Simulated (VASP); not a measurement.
Here is a VASP 6.6.1 calculation.

Contents of INCAR:

```
  PREC = Accurate
  ENCUT = 520
  EDIFF = 1E-7
  ISMEAR = -1
  SIGMA = 0.05
  LREAL = F
  LASPH = T
  NELM = 120
  ALGO = Normal
  ISIF = 2
  LWAVE = F
  LCHARG = T
  ISPIN = 2
  MAGMOM = 2 0
  LORBIT = 11
  LMAXMIX = 6
  GGA = PE
  LELF = T
  LVHAR = T
  NBANDS = 20
```

File KPOINTS:

```
Automatic mesh
0
Gamma
  7 7 8
```

POSCAR

```
PrAs
1.0
    3.9246960000      0.0000000000      0.0000000000
    0.0000000000      3.9246960000      0.0000000000
    0.0000000000      0.0000000000      3.2809830000
Pr As
1 1
Direct
   -0.0001510000     -0.0041650000      0.0047300000
    0.5013890000      0.4962960000      0.5044600000
```

Potentials or basis: VASP PAW PBE potentials, release 64 (Pr, As).

The run is started by

```bash
$ cat potpaw_PBE.64/Pr/POTCAR potpaw_PBE.64/As/POTCAR > POTCAR
$ mpirun -np 1 vasp_std > vasp.out
```

Question: What does it give for the site moments?

Answer: Pr +2.16; As -0.07 μB.

Question: Predict the net moment.

Answer: 2.43 μB per cell.

Question: What does it give for the pressure?

Answer: -3.0 GPa.

Forces on the atoms (eV/Å):
```
Pr   0.014  0.004  0.000
As  -0.014 -0.004  0.000
```

Caveat: the magnetic or orbital state may not be the lowest. The state reached can hang on the start; a lower one may exist.

Cost: the PBE single point behind this (2 atoms in its input) took 6.4 min (wall time) on one MPI rank of Intel Xeon 6975P-C (Granite Rapids). The host was shared with other jobs, which can slow a run.
